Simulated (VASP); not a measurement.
**FeSi (Fersilicite): the relaxed cell at several levels**

Aim: relax FeSi (Fersilicite) at several levels and hold each cell against experiment. The levels: LDA, PBEsol, PBE, r2SCAN, PBE + D3(BJ), r2SCAN + rVV10, PBE + D4 and PBE + TS. The start is a cell from a database of measured crystal structures.

Method: LDA, spin-polarised from a ferromagnetic start; plane waves and PAW (Fe, Si), in the first sound run; inputs show where later runs differ, in VASP 6.6.1.

Experimental background.

For FeSi, cubic B20 (ground Czochralski single crystal, 300 K), “Near coincidence of metal-insulator transition and quantum critical fluctuations: Electronic ground state and magnetic order in Fe1-xCoxSi” (2023, arxiv:2303.13999) gives, by powder x-ray diffraction, Rietveld: lattice constant a (cubic lattice parameter a) 4.4845 ± 0.0002 Å [room-temperature value].

The database entry behind the starting cell differs from later determinations by our own check (about 0.5 % short), so it need not match the best structure at ambient conditions.

## 1. The starting structure

Before any relaxation, the start is as follows. It takes space group P2_13 (No. 198, cubic). Conventional cell: a = 4.467 Å, b = 4.467 Å, c = 4.467 Å, α = 90.00°, β = 90.00°, γ = 90.00°. Nearest to Fe lie 7 Si at 2.24 to 2.51 Å. Nearest to Si lie 7 Fe at 2.24 to 2.51 Å. Farther neighbours are not listed.

Coordinates:

```cif
data_structure
_symmetry_space_group_name_H-M 'P2_13'
_symmetry_Int_Tables_number 198
_cell_length_a 4.4670
_cell_length_b 4.4670
_cell_length_c 4.4670
_cell_angle_alpha 90.000
_cell_angle_beta 90.000
_cell_angle_gamma 90.000
_cell_volume 89.13
loop_
_atom_site_label
_atom_site_type_symbol
_atom_site_symmetry_multiplicity
_atom_site_Wyckoff_symbol
_atom_site_fract_x
_atom_site_fract_y
_atom_site_fract_z
_atom_site_occupancy
Fe1 Fe 4 a 0.13400 0.13400 0.13400 1
Si1 Si 4 a 0.84450 0.84450 0.84450 1
```

## 2. Relaxation with LDA

Properties are meant for the cell that this level of theory prefers, so cell and atoms are relaxed first (ISIF = 3) until forces and stress are small; EDIFFG sets the threshold. LDA, the lowest rung, knows the local density alone.

Contents of INCAR:

```
SYSTEM = FeSi
PREC = Accurate
ENCUT = 520
EDIFF = 1E-06
NELM = 100
ISMEAR = -1
SIGMA = 0.05
LREAL = .FALSE.
ALGO = Normal
GGA = CA
NBANDS = 43
ISPIN = 2
MAGMOM = 3 3 3 3 0 0 0 0
LASPH = .TRUE.
LMAXMIX = 4
LORBIT = 11
LWAVE = .FALSE.
LCHARG = .FALSE.
KPAR = 8
IBRION = 2
NSW = 60
ISIF = 3
EDIFFG = -0.01
```

Contents of POSCAR:

```
FeSi
1.0
    4.4670000000      0.0000000000      0.0000000000
    0.0000000000      4.4670000000      0.0000000000
    0.0000000000      0.0000000000      4.4670000000
Fe Si
4 4
Direct
    0.1340000000      0.1340000000      0.1340000000
    0.3660000000      0.8660000000      0.6340000000
    0.6340000000      0.3660000000      0.8660000000
    0.8660000000      0.6340000000      0.3660000000
    0.8445000000      0.8445000000      0.8445000000
    0.6555000000      0.1555000000      0.3445000000
    0.3445000000      0.6555000000      0.1555000000
    0.1555000000      0.3445000000      0.6555000000
```

Contents of KPOINTS:

```
Automatic mesh
0
Gamma
6 6 6
0 0 0
```

Potentials, in the order of the species: Fe and Si (PBE family, release 64).

The run is started by

```console
> mpirun -np 8 vasp_std
```

Numbers of over 12 decimals in the logs are rounded to 6 here.

The program printed:

```text
[banner, memory and clock lines left out]
running    8 mpi-ranks, on    1 nodes
 distrk:  each k-point on    1 cores,    8 groups
 distr:  one band on    1 cores,    1 groups

 POSCAR found type information on POSCAR FeSi
 POSCAR found :  2 types and       8 ions
|                                                                             |
|           W    W    AA    RRRRR   N    N  II  N    N   GGGG   !!!           |
|           W    W   A  A   R    R  NN   N  II  NN   N  G    G  !!!           |
|           W    W  A    A  R    R  N N  N  II  N N  N  G       !!!           |
|           W WW W  AAAAAA  RRRRR   N  N N  II  N  N N  G  GGG   !            |
|           WW  WW  A    A  R   R   N   NN  II  N   NN  G    G                |
|           W    W  A    A  R    R  N    N  II  N    N   GGGG   !!!           |
|                                                                             |
|     For optimal performance we recommend to set                             |
|       NCORE = 2 up to number-of-cores-per-socket                            |
|     NCORE specifies how many cores store one orbital (NPAR=cpu/NCORE).      |
|     This setting can greatly improve the performance of VASP for DFT.       |
|     The default, NCORE=1 might be grossly inefficient on modern             |
|     multi-core architectures or massively parallel machines. Do your        |
|     Unfortunately you need to use the default for GW and RPA                |
|     calculations (for HF NCORE is supported but not extensively tested      |
|     yet).                                                                   |
|                                                                             |

|                                                                             |
|               ----> ADVICE to this user running VASP <----                  |
|                                                                             |
|     You enforced a specific xc type in the INCAR file but a different       |
|     [... a line on the potential file left out ...]
|     I HOPE YOU KNOW WHAT YOU ARE DOING!                                     |
|                                                                             |

 LDA part: xc-table for (Slater(with rela. corr.)+CA(PZ))
 , standard interpolation
 POSCAR, INCAR and KPOINTS ok, starting setup
 FFT: planning ... GRIDC
 FFT: planning ... GRID_SOFT
 FFT: planning ... GRID
 WAVECAR not read
 entering main loop
       N       E                     dE             d eps       ncg     rms          rms(c)
DAV:   1     0.339051433896E+03    0.33905E+03   -0.18989E+04  4128   0.123E+03
DAV:   2    -0.420752291781E+02   -0.38113E+03   -0.35380E+03  4128   0.303E+02
DAV:   3    -0.709594072461E+02   -0.28884E+02   -0.26638E+02  4701   0.988E+01
DAV:   4    -0.719963080489E+02   -0.10369E+01   -0.10269E+01  5504   0.178E+01
DAV:   5    -0.720218875360E+02   -0.25579E-01   -0.25551E-01  5264   0.254E+00    0.356E+01
DAV:   6    -0.776496328212E+02   -0.56277E+01   -0.68433E+01  5305   0.112E+02    0.310E+01
DAV:   7    -0.663158589081E+02    0.11334E+02   -0.34992E+01  4979   0.833E+01    0.824E+00
DAV:   8    -0.661654950649E+02    0.15036E+00   -0.23958E+00  5704   0.956E+00    0.433E+00
DAV:   9    -0.660868027618E+02    0.78692E-01   -0.16598E-01  5960   0.442E+00    0.209E+00
DAV:  10    -0.660790852827E+02    0.77175E-02   -0.30024E-02  6304   0.160E+00    0.126E+00
DAV:  11    -0.660780091064E+02    0.10762E-02   -0.71398E-03  6060   0.830E-01    0.211E-01
DAV:  12    -0.660779535810E+02    0.55525E-04   -0.15017E-03  4892   0.409E-01    0.174E-01
DAV:  13    -0.660780232490E+02   -0.69668E-04   -0.18453E-04  6378   0.141E-01    0.410E-02
DAV:  14    -0.660780256423E+02   -0.23933E-05   -0.27342E-05  5429   0.374E-02    0.396E-02
DAV:  15    -0.660780281494E+02   -0.25071E-05   -0.60075E-06  5038   0.336E-02    0.119E-02
DAV:  16    -0.660780286274E+02   -0.47796E-06   -0.13251E-06  2611   0.933E-03
   1 F= -.66078029E+02 E0= -.66051784E+02  d E =-.660780E+02  mag=     0.0019
 curvature:   0.00 expect dE= 0.000E+00 dE for cont linesearch  0.000E+00
 trial: gam= 0.00000 g(F)=  0.667E-01 g(S)=  0.914E+00 ort = 0.000E+00 (trialstep = 0.100E+01)
 search vector abs. value=  0.981E+00
 bond charge predicted
       N       E                     dE             d eps       ncg     rms          rms(c)
DAV:   1    -0.726253332241E+02   -0.65473E+01   -0.92719E+01  4673   0.109E+02    0.282E+01
DAV:   2    -0.728320116231E+02   -0.20668E+00   -0.36975E+01  4962   0.981E+01    0.207E+01
DAV:   3    -0.662449335720E+02    0.65871E+01   -0.16297E+01  4790   0.657E+01    0.574E+00
DAV:   4    -0.659774574191E+02    0.26748E+00   -0.13674E+00  6314   0.867E+00    0.257E+00
DAV:   5    -0.659089159528E+02    0.68541E-01   -0.49891E-02  6498   0.292E+00    0.111E+00
DAV:   6    -0.658960270329E+02    0.12889E-01   -0.12739E-02  4938   0.691E-01    0.227E-01
DAV:   7    -0.658958243525E+02    0.20268E-03   -0.15397E-03  5414   0.406E-01    0.105E-01
DAV:   8    -0.658958158412E+02    0.85114E-05   -0.18145E-04  5000   0.666E-02    0.562E-02
DAV:   9    -0.658958176146E+02   -0.17734E-05   -0.84430E-06  4986   0.183E-02    0.359E-02
DAV:  10    -0.658958142538E+02    0.33607E-05   -0.14168E-06  3155   0.186E-02    0.148E-02
DAV:  11    -0.658958136865E+02    0.56736E-06   -0.29255E-06  3812   0.155E-02
   2 F= -.65895814E+02 E0= -.65879430E+02  d E =0.182215E+00  mag=     0.0000
[...]
3 F= -.66303314E+02 E0= -.66281684E+02  d E =-.225285E+00  mag=    -0.0000
[...]
4 F= -.66303406E+02 E0= -.66281865E+02  d E =-.225377E+00  mag=     0.0000
[...]
5 F= -.66327425E+02 E0= -.66306254E+02  d E =-.240187E-01  mag=     0.0000
[...]
6 F= -.66327999E+02 E0= -.66306893E+02  d E =-.245932E-01  mag=     0.0000
[...]
7 F= -.66328528E+02 E0= -.66306939E+02  d E =-.528714E-03  mag=    -0.0000
[...]
8 F= -.66328528E+02 E0= -.66306940E+02  d E =-.528799E-03  mag=     0.0000
 curvature:  -0.46 expect dE=-0.272E-03 dE for cont linesearch -0.100E-05
 trial: gam= 0.46240 g(F)=  0.110E-03 g(S)=  0.482E-03 ort = 0.508E-04 (trialstep = 0.922E+00)
 search vector abs. value=  0.891E-03
 bond charge predicted
       N       E                     dE             d eps       ncg     rms          rms(c)
DAV:   1    -0.663304528295E+02   -0.19251E-02   -0.78944E-02  5568   0.195E+00    0.415E-01
DAV:   2    -0.663315422909E+02   -0.10895E-02   -0.14550E-02  4918   0.181E+00    0.419E-01
DAV:   3    -0.663288302932E+02    0.27120E-02   -0.46744E-03  4862   0.113E+00    0.704E-02
DAV:   4    -0.663287865373E+02    0.43756E-04   -0.32307E-04  4497   0.877E-02    0.228E-02
DAV:   5    -0.663287800309E+02    0.65064E-05   -0.14892E-05  6462   0.483E-02    0.880E-03
DAV:   6    -0.663287800464E+02   -0.15541E-07   -0.24409E-06  3930   0.954E-03
   9 F= -.66328780E+02 E0= -.66307004E+02  d E =-.252274E-03  mag=    -0.0000
 trial-energy change:   -0.000252  1 .order   -0.000213   -0.000567    0.000141
 step:   0.7782(harm=  0.7382)  dis= 0.00095  next Energy=   -66.328791 (dE=-0.263E-03)
 reached required accuracy - stopping structural energy minimisation
```

The job ended after 2 min (8 MPI ranks of Intel Xeon 6975P-C (Granite Rapids), shared host; peak memory 2.6 GiB).

Lines that name or quote the potential files are left out of all logs, and their timing lines are given in words.

From OUTCAR (step 2):

```text
ion  position               nearest neighbor table
   1  0.134  0.134  0.134-   5 2.24   6 2.34   7 2.34   8 2.34   8 2.51   7 2.51   6 2.51   3 2.74
                             4 2.74   2 2.74   2 2.74   4 2.74   3 2.74
   2  0.366  0.866  0.634-   6 2.24   5 2.34   7 2.34   8 2.34   7 2.51   8 2.51   5 2.51   1 2.74
                             1 2.74   3 2.74   3 2.74   4 2.74   4 2.74
   3  0.634  0.366  0.866-   7 2.24   6 2.34   5 2.34   8 2.34   6 2.51   8 2.51   5 2.51   1 2.74
                             4 2.74   2 2.74   2 2.74   4 2.74   1 2.74
   4  0.866  0.634  0.366-   8 2.24   6 2.34   7 2.34   5 2.34   5 2.51   6 2.51   7 2.51   1 2.74
                             3 2.74   2 2.74   1 2.74   2 2.74   3 2.74
   5  0.844  0.844  0.844-   1 2.24   2 2.34   3 2.34   4 2.34   4 2.51   3 2.51   2 2.51   6 2.76
                             8 2.76   6 2.76   8 2.76   7 2.76   7 2.76
   6  0.656  0.156  0.344-   2 2.24   1 2.34   3 2.34   4 2.34   3 2.51   4 2.51   1 2.51   5 2.76
                             5 2.76   7 2.76   7 2.76   8 2.76   8 2.76
   7  0.344  0.656  0.156-   3 2.24   2 2.34   1 2.34   4 2.34   2 2.51   4 2.51   1 2.51   6 2.76
                             8 2.76   8 2.76   6 2.76   5 2.76   5 2.76
   8  0.156  0.344  0.656-   4 2.24   2 2.34   3 2.34   1 2.34   1 2.51   2 2.51   3 2.51   5 2.76
                             7 2.76   5 2.76   7 2.76   6 2.76   6 2.76

  LATTYP: Found a simple cubic cell.
 ALAT       =     4.4670000000

 Subroutine GETGRP returns: Found 12 space group operations
 (whereof  3 operations were pure point group operations)

The static configuration has the point symmetry C_3 .
 The point group associated with its full space group is T   .

 Found     24 irreducible k-points:

   k-points           NKPTS =     24   k-points in BZ     NKDIM =     24   number of bands    NBANDS=     43

   dimension x,y,z NGX =    36 NGY =   36 NGZ =   36
   dimension x,y,z NGXF=    72 NGYF=   72 NGZF=   72

   ENCUT  =  520.0 eV  38.22 Ry    6.18 a.u.   8.31  8.31  8.31*2*pi/ulx,y,z

   NELECT =      48.0000    total number of electrons

 k-points in reciprocal lattice and weights: Automatic mesh
   0.00000000  0.00000000  0.00000000       0.005
   0.16666667  0.00000000  0.00000000       0.028
   0.33333333  0.00000000  0.00000000       0.028
   0.50000000  0.00000000  0.00000000       0.014
   0.16666667  0.16666667  0.00000000       0.056
   0.33333333  0.16666667  0.00000000       0.056
  -0.16666667  0.33333333  0.00000000       0.056
   0.50000000  0.16666667  0.00000000       0.028
  -0.16666667  0.50000000  0.00000000       0.028
[...]
0.50000000  0.50000000  0.33333333       0.028
   0.50000000  0.50000000  0.50000000       0.005

 average (electrostatic) potential at core
       1 -38.3780       2 -38.3780       3 -38.3780       4 -38.3780       5 -78.6179
       6 -78.6179       7 -78.6179       8 -78.6179

 E-fermi :  10.1208

 spin component 1
 k-point     1 :       0.0000    0.0000    0.0000
  band No.  band energies     occupation
    ...
     20       9.7666      0.99916
     21       9.7666      0.99916
     22       9.7666      0.99916
     23      10.0091      0.90328
     24      10.0091      0.90328
     25      10.7444      0.00000
     26      10.7444      0.00000
     27      10.7444      0.00000
     28      13.3290      0.00000
     29      13.3290      0.00000
    ...

 k-point     2 :       0.1667    0.0000    0.0000
  band No.  band energies     occupation
    ...
     20       9.4987      1.00000
     21       9.6191      0.99996
     22       9.9418      0.97287
     23       9.9956      0.92441
     24      10.0055      0.90932
     25      10.4642      0.00104
     26      10.6521      0.00002
     27      11.2088      0.00000
     28      12.7748      0.00000
     29      12.8638      0.00000
    ...

 k-point     3 :       0.3333    0.0000    0.0000
  band No.  band energies     occupation
    ...
     20       9.0439      1.00000
     21       9.5757      0.99998
     22       9.7938      0.99856
     23      10.0128      0.89663
     24      10.0169      0.88882
     25      10.3241      0.01688
     26      10.4159      0.00273
     27      11.6791      0.00000
     28      12.2873      0.00000
     29      12.4745      0.00000
    ...

 k-point     4 :       0.5000    0.0000    0.0000
  band No.  band energies     occupation
    ...
     20       8.7347      1.00000
     21       9.6518      0.99992
     22       9.6518      0.99992
     23      10.0428      0.82644
     24      10.0428      0.82644
     25      10.2355      0.09157
     26      10.2355      0.09157
     27      11.8663      0.00000
     28      11.8663      0.00000
     29      12.4679      0.00000
    ...

 k-point     5 :       0.1667    0.1667    0.0000
  band No.  band energies     occupation
    ...
     20       9.4620      1.00000
     21       9.5124      0.99999
     22       9.7769      0.99897
     23       9.9574      0.96336
     24      10.0348      0.84822
     25      10.3496      0.01019
     26      10.6797      0.00001
     27      11.3082      0.00000
     28      12.6748      0.00000
     29      12.7368      0.00000
    ...

 k-point     6 :       0.3333    0.1667    0.0000
  band No.  band energies     occupation
    ...
     20       9.0662      1.00000
     21       9.5048      1.00000
     22       9.5859      0.99998
     23       9.9136      0.98438
     24      10.0311      0.85747
     25      10.1998      0.17081
     26      10.4768      0.00081
     27      11.6877      0.00000
     28      12.4911      0.00000
     29      12.6464      0.00000
    ...

  Total        0.0636350      0.0636350      0.0636350      0.0000000      0.0000000      0.0000000
  in kB        1.2123693      1.2123693      1.2123693      0.0000000      0.0000000      0.0000000
  external PRESSURE =       1.2123693 kB  Pullay stress =       0.0000000 kB

  energy-cutoff  :      520.00
  volume of cell :       84.10
      direct lattice vectors                 reciprocal lattice vectors
     4.381173599 -0.000000000  0.000000000     0.228249344  0.000000000 -0.000000000
    -0.000000000  4.381173599  0.000000000     0.000000000  0.228249344  0.000000000
     0.000000000 -0.000000000  4.381173599    -0.000000000 -0.000000000  0.228249344

 POSITION                                       TOTAL-FORCE (eV/Angst)
 -----------------------------------------------------------------------------------
      0.60184      0.60184      0.60184         0.002113      0.002113      0.002113
      1.58875      3.77933      2.79243        -0.002113     -0.002113      0.002113
      2.79243      1.58875      3.77933         0.002113     -0.002113     -0.002113
      3.77933      2.79243      1.58875        -0.002113      0.002113     -0.002113
      3.68501      3.68501      3.68501        -0.003757     -0.003757     -0.003757
      2.88675      0.69616      1.49443         0.003757      0.003757     -0.003757
      1.49443      2.88675      0.69616        -0.003757      0.003757      0.003757
      0.69616      1.49443      2.88675         0.003757     -0.003757      0.003757
 -----------------------------------------------------------------------------------
    total drift:                               -0.000001     -0.000000      0.000000

  FREE ENERGIE OF THE ION-ELECTRON SYSTEM (eV)
  ---------------------------------------------------
  free  energy   TOTEN  =       -66.3287800464 eV

  energy  without entropy=      -66.2852288208  energy(sigma->0) =      -66.30700443

 reached required accuracy - stopping structural energy minimisation

 total charge
# of ion       s       p       d       tot
------------------------------------------
    1        0.464   0.690   6.664   7.818
    2        0.464   0.690   6.664   7.818
    3        0.464   0.690   6.664   7.818
    4        0.464   0.690   6.664   7.818
    5        0.738   0.928   0.000   1.666
    6        0.738   0.928   0.000   1.666
    7        0.738   0.928   0.000   1.666
    8        0.738   0.928   0.000   1.666
--------------------------------------------------
tot          4.807   6.474  26.655  37.937

 magnetization (x)
# of ion       s       p       d       tot
------------------------------------------
    1        0.000   0.000  -0.000   0.000
    2        0.000   0.000  -0.000   0.000
    3        0.000   0.000  -0.000   0.000
    4        0.000   0.000  -0.000   0.000
    5       -0.000  -0.000   0.000  -0.000
    6       -0.000  -0.000   0.000  -0.000
    7       -0.000  -0.000   0.000  -0.000
    8       -0.000  -0.000   0.000  -0.000
--------------------------------------------------
tot         -0.000  -0.000  -0.000  -0.000

[... 1 further part left out ...]
```

CONTCAR:

```
FeSi
   1.00000000000000
     4.3811735992581280   -0.0000000000000000    0.0000000000000000
    -0.0000000000000000    4.3811735992581280    0.0000000000000000
     0.0000000000000000   -0.0000000000000000    4.3811735992581280
  Fe              Si
     4     4
Direct
     0.1373694574773388    0.1373694574773388    0.1373694574773388
     0.3626305425226612    0.8626305425226611    0.6373694574773389
     0.6373694574773389    0.3626305425226612    0.8626305425226611
     0.8626305425226611    0.6373694574773389    0.3626305425226612
     0.8411016005470249    0.8411016005470249    0.8411016005470249
     0.6588983994529751    0.1588983994529752    0.3411016005470248
     0.3411016005470248    0.6588983994529751    0.1588983994529752
     0.1588983994529752    0.3411016005470248    0.6588983994529751
```

The moments of the start collapse, so the state is non-magnetic; other starts or orders were not tried. The gap is read on the k-mesh alone, so it is an upper bound where the band edges lie off the mesh. The PAW data sets were made with PBE, though LDA sets exist; this is a small mismatch. The run keeps the 12 symmetry operations of its start, so it cannot find a distortion of lower symmetry.

(Continued in part 2 of 4.)

[Lines on the potential files, build, host, timing and source positions are cut from VASP's logs without a mark.]

[Logs are printed without paths, hosts, clocks, repeated set-up lines and the standing remarks that a program may print on its own settings, such as how far it seeks lower states.]

[Hosts, paths, dates, database ids (printed as entryN), source tags and the programs' standing remarks are cut or masked in the printed files.]

[A measured line is paired with the nearest computed mode of its activity, which favours agreement.]

[In band tables of VASP the shares of atoms and orbitals are scaled to a sum of 1 inside the atoms' spheres.]
